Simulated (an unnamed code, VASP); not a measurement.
# Cross-check of BaS between VASP and the unnamed code, part 2 of 2

Aim: how closely do two programs agree when they are given the same cell, functional and k mesh?

VASP 6.6.1 and the unnamed code.

So far: Starting point; VASP: band structure, r2SCAN-EpsX.

## 3. The unnamed code: band structure, r2SCAN-EpsX

Level of this step: the unnamed code beside VASP: Kohn-Sham DFT, plane waves, r2SCAN-EpsX (unnamed code).

The unnamed code runs on its default PAW (the set named soft_2) files.

The same cell, functional, mesh and smearing now go to the unnamed code, which takes its cutoff from its data sets.

Input file input.yaml:

```yaml
crystal:
  lattice:
    - [0.0, 3.19375, 3.19375]
    - [3.19375, 0.0, 3.19375]
    - [3.19375, 3.19375, 0.0]
  atoms:
    - { symbol: Ba, position: [0.0, 0.0, 0.0] }
    - { symbol: S, position: [0.5, 0.5, 0.5] }
hamiltonian:
  xc: { exchange: r2scan, correlation: r2scan, exx: { coeff: 0.197 } }
  pseudopotentials: { kind: paw }
kpoints:
  mp_grid: { grid: [4, 4, 4] }
  band_path:
    path:
      - [0.0, 0.0, 0.0]
      - [0.5, 0.0, 0.5]
      - [0.5, 0.22222, 0.72222]
      - [0.40278, 0.34722, 0.75]
      - [0.125, 0.125, 0.25]
      - [0.27778, 0.27778, 0.27778]
      - [0.55556, 0.38889, 0.55556]
      - [0.58333, 0.25, 0.66667]
      - [0.5, 0.30556, 0.69444]
      - [0.48611, 0.48611, 0.52778]
      - [0.625, 0.25, 0.625]
      - [0.5, 0.0, 0.5]
    npoints: 1
scf:
  occupations: { method: gaussian, width: 0.03 }
  n_extra_bands: 7
output:
  forces: true
  stress: true
  eigenvalues: true
```

Command:

```console
$ dft run input.yaml --threads 4 --pin off --max-ram 9216MiB --backend cpu --events-out ev --progress --plain --runs-dir out
```

Numbers of over 12 decimals in the logs are rounded to 6 here.

Log:

```text
Warning: output.stress: scf.convergence.dr2_threshold = 1e-7 eV (the SCF's general default) is looser than the 2e-10 eV advised for a printed stress (1e-10 eV for each atom of the cell: 2). What an SCF threshold leaves in a stress goes as its square root, and in the free energy as the threshold itself, and one threshold admits the most on a small cell: [figures from the program's tests cut] Set scf.convergence.dr2_threshold to 2e-10 eV or tighter. The threshold is an SCF's pass mark: one that does not reach it within its budget of iterations ends unconverged, or closes short of it on a stop that the run arms, and scf.convergence.dr2_threshold's page says what that costs each kind of run
Warning: output.stress: scf.exx.energy_threshold = 1e-6 eV is looser than the 2e-8 eV advised for a stress under a hybrid functional (1e-8 eV for each atom of the cell: 2). Every SCF of the exchange loop can meet its threshold on dr2 while the loop round them stops early: no threshold on dr2 bounds what that leaves in the stress. Set scf.exx.energy_threshold to 2e-8 eV or tighter. The threshold is the loop's pass mark: a loop that does not reach it within its budget of cycles ends unconverged, and scf.exx.energy_threshold's page has the law
scf.n_extra_bands = 7 over 8 filled bands (N_el = 16.0): the run solves 15 bands
Engine: dft, aarch64-unknown-linux-gnu
Pseudopotentials: kind: paw
Pseudopotential: Ba, paw, valence charge 10, recommended cutoff 500 eV (meta_gga), Ba.paw
Pseudopotential: S, paw, valence charge 6, recommended cutoff 500 eV (meta_gga), S.paw
Functional definition: unnamed
  parameter a_1 = 0.197
  exchange = (1 - a_1)*r2scan_x + a_1*exact_x
  correlation = r2scan_c
Crystal: 2 atoms, lattice volume = 65.153 Å³
Basis set: ecut = 500 eV, 1639 PW (Γ), exchange–correlation on 144×144×144 points (64 copies of the dense FFT grid, shifted against one another)
Bands: 15, of which v1, the nominal top of the filled ones, is band 8 counted from 1 (7 counted from 0)
Symmetry: 48 space group operations
Space group: Fm-3m (ITA 225), of the structure as read, at distance tolerance 4.0e-5 Å
k-points: 8 of 64
Non-local potential: Ba, projectors of the file, l = 0: 3, l = 1: 2, l = 2: 2, l = 3: 2
Non-local potential: S, projectors of the file, l = 0: 2, l = 1: 2, l = 2: 2
PAW form: soft (Blöchl's): semilocal exchange-correlation on the pseudo side does not see the compensation charge
PAW frozen core: Ba, regenerated for the run's functional, and the local potential with it (the file was generated under x = pbe(κ = 0.804, μ = 0.219515), c = pbe(β = 0.066725))
PAW frozen core: S, regenerated for the run's functional, and the local potential with it (the file was generated under x = pbe(κ = 0.804, μ = 0.219515), c = pbe(β = 0.066725))
PAW one-centre angular grid: Ba, 302 points (default); XC on 160 Gauss nodes
PAW one-centre angular grid: S, 302 points (default); XC on 160 Gauss nodes
Initial density: superposition of atomic densities (neutral atoms: chi_scale 0, normalization atom), corrected by the library's trained network
Initial wavefunctions: pseudopotential atomic-orbital guess
Functional: x = r2scan, c = r2scan; τ floored in thin density (d = 2e-4 eV/Å³), warm-up for x = 0.803 r2scan + 0.197 exact, c = r2scan; τ floored in thin density (d = 2e-4 eV/Å³)
SCF iter   1: F=—  HF=-6875.071845 eV  |F-HF|=—  |Δ(HF+E_count)|=         —  Δρ=4.03e-3  dr2=1.03e-2  dr2_τ=5.52e-3  ethr=1.77e-3  ⟨swp⟩=15.0  Hψ=801  notcnv=1
preconditioner: auto → none  [insulator: Δε(μ)=2.591 eV  Ē_g=13.862 eV  σ=0.030 eV  W_gap=1.00  n_scr=14 (ndim 8)  ℏωp=17.2 eV  f_vac=0.000  D(μ)=0.00/eV (n_scr^D=0)]
SCF iter   2: F=—  HF=-6875.125026 eV  |F-HF|=—  |Δ(HF+E_count)|=   5.32e-2  Δρ=1.79e-3  dr2=1.18e-3  dr2_τ=1.42e-4  ethr=6.43e-5  ⟨swp⟩=6.2  Hψ=450  notcnv=0  defer=6
iter 3 solved again at ethr=4.34e-7 eV; its pass at ethr=7.38e-6 eV (dr2=6.95e-5 eV) is discarded
SCF iter   3: F=-6875.125323 eV  HF=-6875.125283 eV  |F-HF|=3.96e-5  |Δ(HF+E_count)|=   2.58e-4  Δρ=4.47e-4  dr2=6.87e-5  dr2_τ=6.95e-6  ethr=4.34e-7  ⟨swp⟩=3.8  Hψ=538  notcnv=0  defer=2
SCF 1 stopped early in 3 iterations: F = -6875.125323 eV  dr2 = 6.87e-5
  greatest PAW one-centre occupation: 0.949 electrons in one spin orbital (limit 2), on the Ba atom at site 0 (counted from 0), in its partial waves of l = 0
Initial density: handed on by an earlier stage of this run
Initial wavefunctions: those handed on with the density
Functional: x = 0.803 r2scan + 0.197 exact, c = r2scan; τ floored in thin density (d = 2e-4 eV/Å³)
Frozen-core exchange: fock
SCF iter   1: F=—  HF=-6875.189478 eV  |F-HF|=—  |Δ(HF+E_count)|=         —  Δρ=1.40e-3  dr2=2.45e-3  dr2_τ=6.25e-5  ethr=4.30e-6  ⟨swp⟩=10.8  Hψ=690  notcnv=0
preconditioner: auto → none  [insulator: Δε(μ)=3.725 eV  Ē_g=15.583 eV  σ=0.030 eV  W_gap=1.00  n_scr=14 (ndim 8)  ℏωp=17.2 eV  f_vac=0.000  D(μ)=0.00/eV (n_scr^D=0)]
SCF iter   2: F=—  HF=-6875.188746 eV  |F-HF|=—  |Δ(HF+E_count)|=   7.32e-4  Δρ=5.36e-4  dr2=2.51e-4  dr2_τ=2.10e-5  ethr=4.30e-6  ⟨swp⟩=4.2  Hψ=353  notcnv=0
SCF iter   3: F=—  HF=-6875.189765 eV  |F-HF|=—  |Δ(HF+E_count)|=   1.02e-3  Δρ=3.06e-4  dr2=7.00e-5  dr2_τ=2.88e-6  ethr=9.66e-7  ⟨swp⟩=4.6  Hψ=322  notcnv=0  defer=2
SCF iter   4: F=—  HF=-6875.189752 eV  |F-HF|=—  |Δ(HF+E_count)|=   1.25e-5  Δρ=1.10e-4  dr2=1.19e-5  dr2_τ=4.69e-7  ethr=4.17e-7  ⟨swp⟩=2.2  Hψ=190  notcnv=0
SCF iter   5: F=—  HF=-6875.189751 eV  |F-HF|=—  |Δ(HF+E_count)|=   1.03e-6  Δρ=8.81e-6  dr2=2.34e-6  dr2_τ=2.84e-9  ethr=5.39e-8  ⟨swp⟩=3.4  Hψ=215  notcnv=0
SCF iter   6: F=—  HF=-6875.189767 eV  |F-HF|=—  |Δ(HF+E_count)|=   1.57e-5  Δρ=2.75e-5  dr2=1.20e-6  dr2_τ=3.98e-8  ethr=2.47e-10  ⟨swp⟩=6.1  Hψ=550  notcnv=0  defer=11
SCF iter   7: F=-6875.189766 eV  HF=-6875.189766 eV  |F-HF|=1.43e-9  |Δ(HF+E_count)|=   3.62e-7  Δρ=2.72e-6  dr2=7.19e-8  dr2_τ=2.68e-10  ethr=2.47e-10  ⟨swp⟩=5.2  Hψ=333  notcnv=0
SCF 2 converged in 7 iterations: F = -6875.189766 eV  dr2 = 7.19e-8
  greatest PAW one-centre occupation: 0.951 electrons in one spin orbital (limit 2), on the Ba atom at site 0 (counted from 0), in its partial waves of l = 0
hybrid outer 1: dexx = +1.111e-3 eV, tail = 1.49e-6 eV
Frozen-core exchange: fock
SCF iter   1: F=—  HF=-6875.189778 eV  |F-HF|=—  |Δ(HF+E_count)|=         —  Δρ=1.17e-5  dr2=3.53e-8  dr2_τ=1.16e-8  ethr=4.66e-8  ⟨swp⟩=6.9  Hψ=389  notcnv=0
preconditioner: auto → none  [insulator: Δε(μ)=3.698 eV  Ē_g=15.574 eV  σ=0.030 eV  W_gap=1.00  n_scr=14 (ndim 8)  ℏωp=17.2 eV  f_vac=0.000  D(μ)=0.00/eV (n_scr^D=0)]
SCF iter   2: F=-6875.189778 eV  HF=-6875.189778 eV  |F-HF|=3.51e-9  |Δ(HF+E_count)|=   1.18e-8  Δρ=5.36e-6  dr2=6.02e-9  dr2_τ=3.39e-9  ethr=2.11e-10  ⟨swp⟩=3.8  Hψ=231  notcnv=0
SCF 3 converged in 2 iterations: F = -6875.189778 eV  dr2 = 6.02e-9
  Residual-converged pass: ⟨swp⟩=3.8  Hψ=263  notcnv=0  max |occ|·‖R‖ = 2.1e-6 eV (tolerance 2.4e-6 eV)  dr2=6.17e-9  dr2_τ=3.45e-9  dr2_onsite=2.61e-10  max |Δocc| = 0.0e0
hybrid outer 2: dexx = +2.098e-8 eV, tail = 2.01e-8 eV, Δε = 2.51e-4 eV (about 3.01e-5 eV left of the loop's levels)
NSCF: frozen V_eff on 12 k-points
hybrid SCF converged: 2 outer / 9 inner (+3 warm-up), last move |dexx| = 2.10e-8 eV, tail = 2.01e-8 eV
Stability not checked: this state was not tested for a lower state beside it, because the functional holds exact exchange (a hybrid, or Hartree-Fock), whose exchange loop this test does not read (fock_operator; see scf.lower_state_search)
Free energy (F): -6875.189778 eV
Frozen-core exchange: fock
Harris-Foulkes:  -6875.189778 eV  (|F-HF|=3.51e-9)
Internal energy: -6875.189778 eV  (E = F + TS)
E sigma→0 (E₀):  -6875.189778 eV
Fermi energy:    6.684806 eV
--- Per-component energies (eV) ---
  E_band       = -77.796699
  E_kinetic    = 276.292554
  E_local      = -400.347470  (includes V_loc(G=0)·N_el)
  E_nonlocal   = 83.800273
  E_hartree    = 127.009035
  E_xc         = -206.139562
  E_vxc        = -198.343115  (∫ρ·V_xc dr)
  E_exx        = -29.129185  (= α·E_x^exact, valence–valence)
  E_paw        = -5876.255433  (= ΣΔE_a)
  E_vpaw       = -43.209635  (= ΣTr[D̂ρ^β])
  E_aug_tail   = 0.000000  (compensation charges beyond the density's cutoff)
  E_vtau       = 8.251029  (kinetic-family band-sum trace: ∫τ·v_τ [+ j·A + Jᵃ·Aᵃ] dr)
  E_ewald      = -850.237565
  E_core_change = -0.182422  (= ΣΔE_core)
  E_smearing   = -0.000000  (= −TS)
  E_closure    = -0.000004  (closes the sum)
  Σ components = -6875.189778   (vs F -6875.189778, Δ=0.00e0)
--- Forces (eV/Å), atoms counted from 1 ---
  atom   1  Ba    -0.00000000    -0.00000000    -0.00000000
  atom   2  S      0.00000000    -0.00000000    -0.00000000
  max |Σ_I F_I| component: 4.27e-30 eV/Å
--- Stress (GPa, compression-positive) ---
        0.646528      -0.000000      -0.000000
        0.000000       0.646528       0.000000
        0.000000      -0.000000       0.646528
  P = ⅓ Tr σ = 0.6465 GPa (6.465 kbar)
--- Band table (eV; the first three rows and the last of 8) ---
  k-point 0: bands = [... 4 lower, -6.6525, 4.8357, 4.8357, 4.8357, 10.2387, 10.4896, 10.4896, 10.4896, ... 3 higher]
  k-point 1: bands = [... 4 lower, -5.6056, 3.6833, 4.2200, 4.2200, 10.6164, 11.4124, 11.4124, 12.0807, ... 3 higher]
  k-point 2: bands = [... 4 lower, -5.0789, 2.8345, 3.7381, 3.7381, 12.0287, 12.2953, 13.1909, 13.1909, ... 3 higher]
  k-point 7: bands = [... 4 lower, -5.7868, 3.6894, 4.3583, 4.3583, 10.8081, 10.8081, 13.1863, 13.7647, ... 3 higher]
```

The job ended after 30 s (4 threads of Arm Neoverse V2, shared host; peak memory 1.1 GiB; 1.7 min of CPU time).

Reading the cycles: dr2 is the Hartree energy of the density residual (eV), the measure of convergence; HF is the Harris–Foulkes estimate of the energy, which meets the free energy F at convergence.

## 4. Comparison

Known differences besides the PAW data sets themselves: exact exchange at q = 0 is treated differently, which shows on coarse meshes; VASP keeps PBE cores, the unnamed code makes them for the functional; the cutoff is 500 eV in the unnamed code and 350 eV in VASP; VASP takes a coarser grid for exact exchange (PRECFOCK = Fast). Total energies have different zeros and are not compared.

Both answers:

```
                     quantity  unnamed  VASP  difference
gap over the path points (eV)   3.698  3.609      +0.089
```

Levels at points of the path, from each program's valence-band top (eV; 3 filled, then empty):

```
k (reciprocal lattice)                           unnamed                              VASP
     0.000 0.000 0.000     0.00 0.00 0.00 5.40 5.65 5.65     0.00 0.00 0.00 5.31 5.57 5.57
     0.500 0.000 0.500  -0.53 -0.13 -0.13 3.70 7.94 8.09  -0.60 -0.16 -0.16 3.61 7.85 8.00
     0.500 0.222 0.722  -1.12 -0.50 -0.45 5.56 6.40 8.33  -1.17 -0.56 -0.50 5.54 6.40 8.27
     0.403 0.347 0.750  -0.98 -0.57 -0.54 4.98 7.53 8.62  -1.04 -0.63 -0.60 4.94 7.55 8.56
     0.125 0.125 0.250  -0.93 -0.57 -0.15 5.55 6.05 6.33  -0.97 -0.60 -0.17 5.51 5.98 6.25
     0.278 0.278 0.278  -1.31 -0.71 -0.71 5.87 6.78 6.78  -1.37 -0.75 -0.75 5.86 6.74 6.74
     0.556 0.389 0.556  -1.68 -0.97 -0.89 6.42 7.18 8.27  -1.75 -1.03 -0.95 6.41 7.17 8.24
     0.583 0.250 0.667  -1.01 -0.55 -0.53 5.05 7.32 8.56  -1.07 -0.60 -0.60 5.01 7.34 8.50
     0.500 0.306 0.694  -1.22 -0.59 -0.55 6.05 6.11 8.51  -1.28 -0.65 -0.61 6.04 6.10 8.45
     0.486 0.486 0.528  -1.98 -1.09 -1.08 7.13 7.42 8.34  -2.06 -1.16 -1.15 7.21 7.35 8.26
```

Among the levels compared (up to four filled and three empty ones at each point), filled levels agree within 77 meV and empty ones within 89 meV.

## 5. What came out

| Property | Result |
| --- | --- |
| difference in gap over the path points (band structure, r2SCAN-EpsX) | 0.089 eV |

The difference in gap over the path points is 0.089 eV (band structure, r2SCAN-EpsX), beyond the 0.08 eV picked in this series as the mark of a large difference. How closely two codes agree says nothing of how well the functional describes the real material.

[Lines on the potential files, build, host, timing and source positions are cut from VASP's logs without a mark.]

[Logs are printed without paths, hosts, clocks, repeated set-up lines and the standing remarks that a program may print on its own settings, such as how far it seeks lower states.]

[Hosts, paths, dates, database ids (printed as entryN), source tags and the programs' standing remarks are cut or masked in the printed files.]
